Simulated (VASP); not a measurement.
# FeSb (P6_3/mmc) in VASP: single point with BLYP+D3(BJ)

Aim: the single point of FeSb with BLYP+D3(BJ).

All numbers are computed with VASP 6.6.1; they aren't measurements. Logs are shortened: lines on timing, memory, paths and dates and some standing lists are left out, and cuts for length are marked.

### 1 The cell of the first run

Symmetry: P6_3/mmc, No. 194, hexagonal system. Conventional cell: a = 3.967 Å, b = 3.967 Å, c = 4.986 Å, α = 90.00°, β = 90.00°, γ = 120.00°. Fe (site symmetry -3m) has 2 Fe at 2.49 Å and 6 Sb at 2.61 Å within 3.3 Å. Within 3.4 Å of Sb (site symmetry -6m2) lie 6 Fe at 2.61 Å and 6 Sb at 3.39 Å.

### 2 Single point, BLYP+D3(BJ), collinear spin, antiferromagnetic start

Input file INCAR:

```
PREC     = Accurate       # precision mode
ENCUT    = 520            # plane-wave cutoff, eV
EDIFF    = 1E-6           # SCF threshold, eV
ISMEAR   = 0              # smearing method
SIGMA    = 0.1            # smearing width, eV
LREAL    = F              # projectors in reciprocal space
LASPH    = T              # aspherical terms in the spheres
NELM     = 150            # most SCF steps
ALGO     = Normal         # electronic algorithm
ISIF     = 2              # what is computed and relaxed
LWAVE    = F              # write WAVECAR
LCHARG   = F              # write CHGCAR
ISPIN    = 2              # spin polarisation
MAGMOM   = 4 -4 0 0       # initial moments
LORBIT   = 11             # projections on sites
LMAXMIX  = 4              # l up to which the mixer works
GGA      = B5             # functional
ALDAX    = 1.0          
AGGAX    = 1.0          
AGGAC    = 1.0          
ALDAC    = 0.0          
IVDW     = 12             # dispersion correction
VDW_S6   = 1.0          
VDW_S8   = 2.6996       
VDW_A1   = 0.4298       
VDW_A2   = 4.2359       
NBANDS   = 25             # bands
```

Input file KPOINTS:

```
regular mesh
0
Gamma
  9 9 6
```

Input file POSCAR:

```
FeSb
1.0
    3.9674461737      0.0000000000      0.0000000000
   -1.9837230869      3.4359091746      0.0000000000
    0.0000000000      0.0000000000      4.9864242477
Fe Sb
2 2
Direct
    0.0000000000      0.0000000000      0.0000000000
    0.0000000000      0.0000000000      0.5000000000
    0.6666666667      0.3333333333      0.2499951876
    0.3333333333      0.6666666667      0.7500048124
```

Potentials or basis: VASP PAW PBE potentials, release 64 (Fe, Sb).

Started as:

```console
cat potpaw_PBE.64/Fe/POTCAR potpaw_PBE.64/Sb/POTCAR > POTCAR
mpirun -np 1 vasp_std > vasp.out
```

OUTCAR:

```text
PREC = Accurate
   ENCUT = 520
   EDIFF = 1E-6
   ISMEAR = 0
   LREAL = F
   LASPH = T
   NELM = 150
   ISIF = 2
   ISPIN = 2
   LORBIT = 11
   GGA = B5
   IVDW = 12
 IVDW          = 12

 ion  position               nearest neighbor table
   1  0.000  0.000  0.000-   2 2.49   2 2.49   4 2.61   3 2.61   3 2.61   4 2.61   3 2.61   4 2.61

   2  0.000  0.000  0.500-   1 2.49   1 2.49   4 2.61   3 2.61   3 2.61   4 2.61   3 2.61   4 2.61

   3  0.667  0.333  0.250-   1 2.61   1 2.61   1 2.61   2 2.61   2 2.61   2 2.61   4 3.39   4 3.39
                             4 3.39   4 3.39   4 3.39   4 3.39
   4  0.333  0.667  0.750-   1 2.61   1 2.61   1 2.61   2 2.61   2 2.61   2 2.61   3 3.39   3 3.39
                             3 3.39   3 3.39   3 3.39   3 3.39

  LATTYP: Found a hexagonal cell.
 ALAT       =     3.9674461737
 C/A-ratio  =     1.2568347570

  Lattice vectors:

 A1 = (   3.9674461737,   0.0000000000,   0.0000000000)
 A2 = (  -1.9837230869,   3.4359091746,   0.0000000000)
 A3 = (   0.0000000000,   0.0000000000,   4.9864242477)

Analysis of symmetry for initial positions (statically):
=====================================================================
 Subroutine PRICEL returns:
 Original cell was already a primitive cell.

 Routine SETGRP: Setting up the symmetry group for a
 hexagonal supercell.

 Subroutine GETGRP returns: Found 24 space group operations
 (whereof 12 operations were pure point group operations)
 out of a pool of 24 trial point group operations.

The static configuration has the point symmetry D_3d.
 The point group associated with its full space group is D_6h.

Analysis of symmetry for dynamics (positions and initial velocities):
=====================================================================
 Subroutine PRICEL returns:
 Original cell was already a primitive cell.

 Routine SETGRP: Setting up the symmetry group for a
 hexagonal supercell.

 Subroutine GETGRP returns: Found 24 space group operations
 (whereof 12 operations were pure point group operations)
 out of a pool of 24 trial point group operations.

The dynamic configuration has the point symmetry D_3d.
 The point group associated with its full space group is D_6h.

Analysis of structural, dynamic, and magnetic symmetry:
=====================================================================
 Subroutine PRICEL returns:
 Original cell was already a primitive cell.

 Routine SETGRP: Setting up the symmetry group for a
 hexagonal supercell.

 Subroutine GETGRP returns: Found 24 space group operations
 (whereof 12 operations were pure point group operations)
[... 137 lines left out ...]
   LRPA    =     F    only Hartree local field effects (RPA)
 spin polarized calculation
 Gauss-broadening in eV      SIGMA  =   0.10
  energy-cutoff  :      520.00
  volume of cell :       67.97
 maximum number of plane-waves:      1849
 NGX is ok and might be reduce to    30
   NGX = 15   NGY = 15   NGZ = 19

 number of electron      25.9999994 magnetization      -0.0000000

 number of electron      25.9999994 magnetization       0.0000000

 Free energy of the ion-electron system (eV)
  ---------------------------------------------------
  ext. energy  EPLUGINS =         0.00000000
  ---------------------------------------------------
  free energy    TOTEN  =       -20.29137406 eV

  energy without entropy =      -20.25099206  energy(sigma->0) =      -20.27118306

 E-fermi :   9.3420     XC(G=0): -10.9406

 val. band max:        9.3418393957   @ k =   0.2222   0.1111   0.1667
 cond. band min:       9.3452035782   @ k =   0.4444  -0.0000   0.0000
 fundamental gap:      0.0033641825
 Fermi energy:         9.3420168571

 spin component 1

 k-point     1 :       0.0000    0.0000    0.0000
  band No.  band energies     occupation
      1      -3.3480      1.00000
      2       1.3861      1.00000
      3       3.6438      1.00000
      4       5.7621      1.00000
      5       5.7621      1.00000
      6       6.7418      1.00000
[... 661 lines left out ...]
     24      20.5552      0.00000
     25      20.5552      0.00000

 [... further k-points ...]

 spin component 2

 k-point     1 :       0.0000    0.0000    0.0000
  band No.  band energies     occupation
      1      -3.3480      1.00000
      2       1.3861      1.00000
      3       3.6438      1.00000
      4       5.7621      1.00000
      5       5.7621      1.00000
      6       6.7418      1.00000
[... 661 lines left out ...]
     24      20.5552      0.00000
     25      20.5552      0.00000

 [... further k-points ...]

------------------------ aborting loop because EDIFF is reached ----------------------------------------

 Edisp (eV)   -4.61434

 E8    (eV) :    -3.4713

  FORCE on cell =-STRESS in cart. coord.  units (eV):
  Direction    XX          YY          ZZ          XY          YZ          ZX
  --------------------------------------------------------------------------------------
  -------------------------------------------------------------------------------------
  Total      -0.97264    -0.97264    -0.35956     0.00000     0.00000     0.00000
  in kB     -22.92556   -22.92556    -8.47494     0.00000     0.00000     0.00000
  external pressure =      -18.11 kB  Pullay stress =        0.00 kB

 VOLUME and BASIS-vectors are now :
 -----------------------------------------------------------------------------
  energy-cutoff  :      520.00
  volume of cell :       67.97
      direct lattice vectors                 reciprocal lattice vectors
     3.967446174  0.000000000  0.000000000     0.252051309  0.145521891  0.000000000
    -1.983723087  3.435909175  0.000000000     0.000000000  0.291043782  0.000000000
     0.000000000  0.000000000  4.986424248     0.000000000  0.000000000  0.200544509

 POSITION                                       TOTAL-FORCE (eV/Angst)
 -----------------------------------------------------------------------------------
      0.00000      0.00000      0.00000        -0.000000      0.000000      0.000000
      0.00000      0.00000      2.49321        -0.000000      0.000000      0.000000
      1.98372      1.14530      1.24658         0.000000     -0.000000      0.000000
     -0.00000      2.29061      3.73984        -0.000000      0.000000      0.000000
 -----------------------------------------------------------------------------------
    total drift:                                0.000000     -0.000000     -0.000000

  FREE ENERGIE OF THE ION-ELECTRON SYSTEM (eV)
  ---------------------------------------------------
  free  energy   TOTEN  =       -24.9057123337 eV

  energy  without entropy=      -24.8653303388  energy(sigma->0) =      -24.88552134

 total charge

# of ion       s       p       d       tot
------------------------------------------
    1        0.427   0.470   6.529   7.425
    2        0.427   0.470   6.529   7.425
    3        1.137   1.299   0.083   2.519
    4        1.137   1.299   0.083   2.519
--------------------------------------------------
tot          3.127   3.537  13.223  19.887

 magnetization (x)

# of ion       s       p       d       tot
------------------------------------------
    1        0.000   0.000   0.000   0.000
    2       -0.000  -0.000  -0.000  -0.000
    3        0.000   0.000   0.000   0.000
    4        0.000   0.000   0.000   0.000
--------------------------------------------------
tot          0.000   0.000   0.000   0.000
```

Wall time 3.3 min (1 thread of Intel Xeon 6975P-C (Granite Rapids), shared host); peak memory 0.3 GiB.

What came out:

```
Free energy                                           : -24.9057 eV
Pressure                                              : -1.8 GPa
Band gap on the k mesh                                : zero (filled and empty bands overlap)
Net moment                                            : 0.00 μB per cell
Valence electrons inside the program's atomic spheres : Fe 7.42; Sb 2.52
Dispersion energy per atom                            : -1.154 eV
```

Levels at points of the mesh, in eV from the Fermi level:
Spin up:
```
           k point  band 9  band 10  band 11  band 12  band 13  band 14  band 15  band 16
(0.00, 0.00, 0.00)   -0.91    -0.91     0.08     0.08     0.90     0.90     1.67     3.48
(0.00, 0.00, 0.50)   -1.10    -1.10    -1.10    -1.10     0.92     0.92     3.03     3.03
```
Spin down:
| k point | band 9 | band 10 | band 11 | band 12 | band 13 | band 14 | band 15 | band 16 |
| --- | --- | --- | --- | --- | --- | --- | --- | --- |
| (0.00, 0.00, 0.00) | -0.91 | -0.91 | 0.08 | 0.08 | 0.90 | 0.90 | 1.67 | 3.48 |
| (0.00, 0.00, 0.50) | -1.10 | -1.10 | -1.10 | -1.10 | 0.92 | 0.92 | 3.03 | 3.03 |

Caveat: the dispersion term is far too large for a dense solid, which distorts pressure and volume; the moments typed at the start vanished in this run; the PAW data sets were made with another functional, which shifts forces and pressure a little; spin-orbit coupling is left out, which moves the levels of the heavy elements.
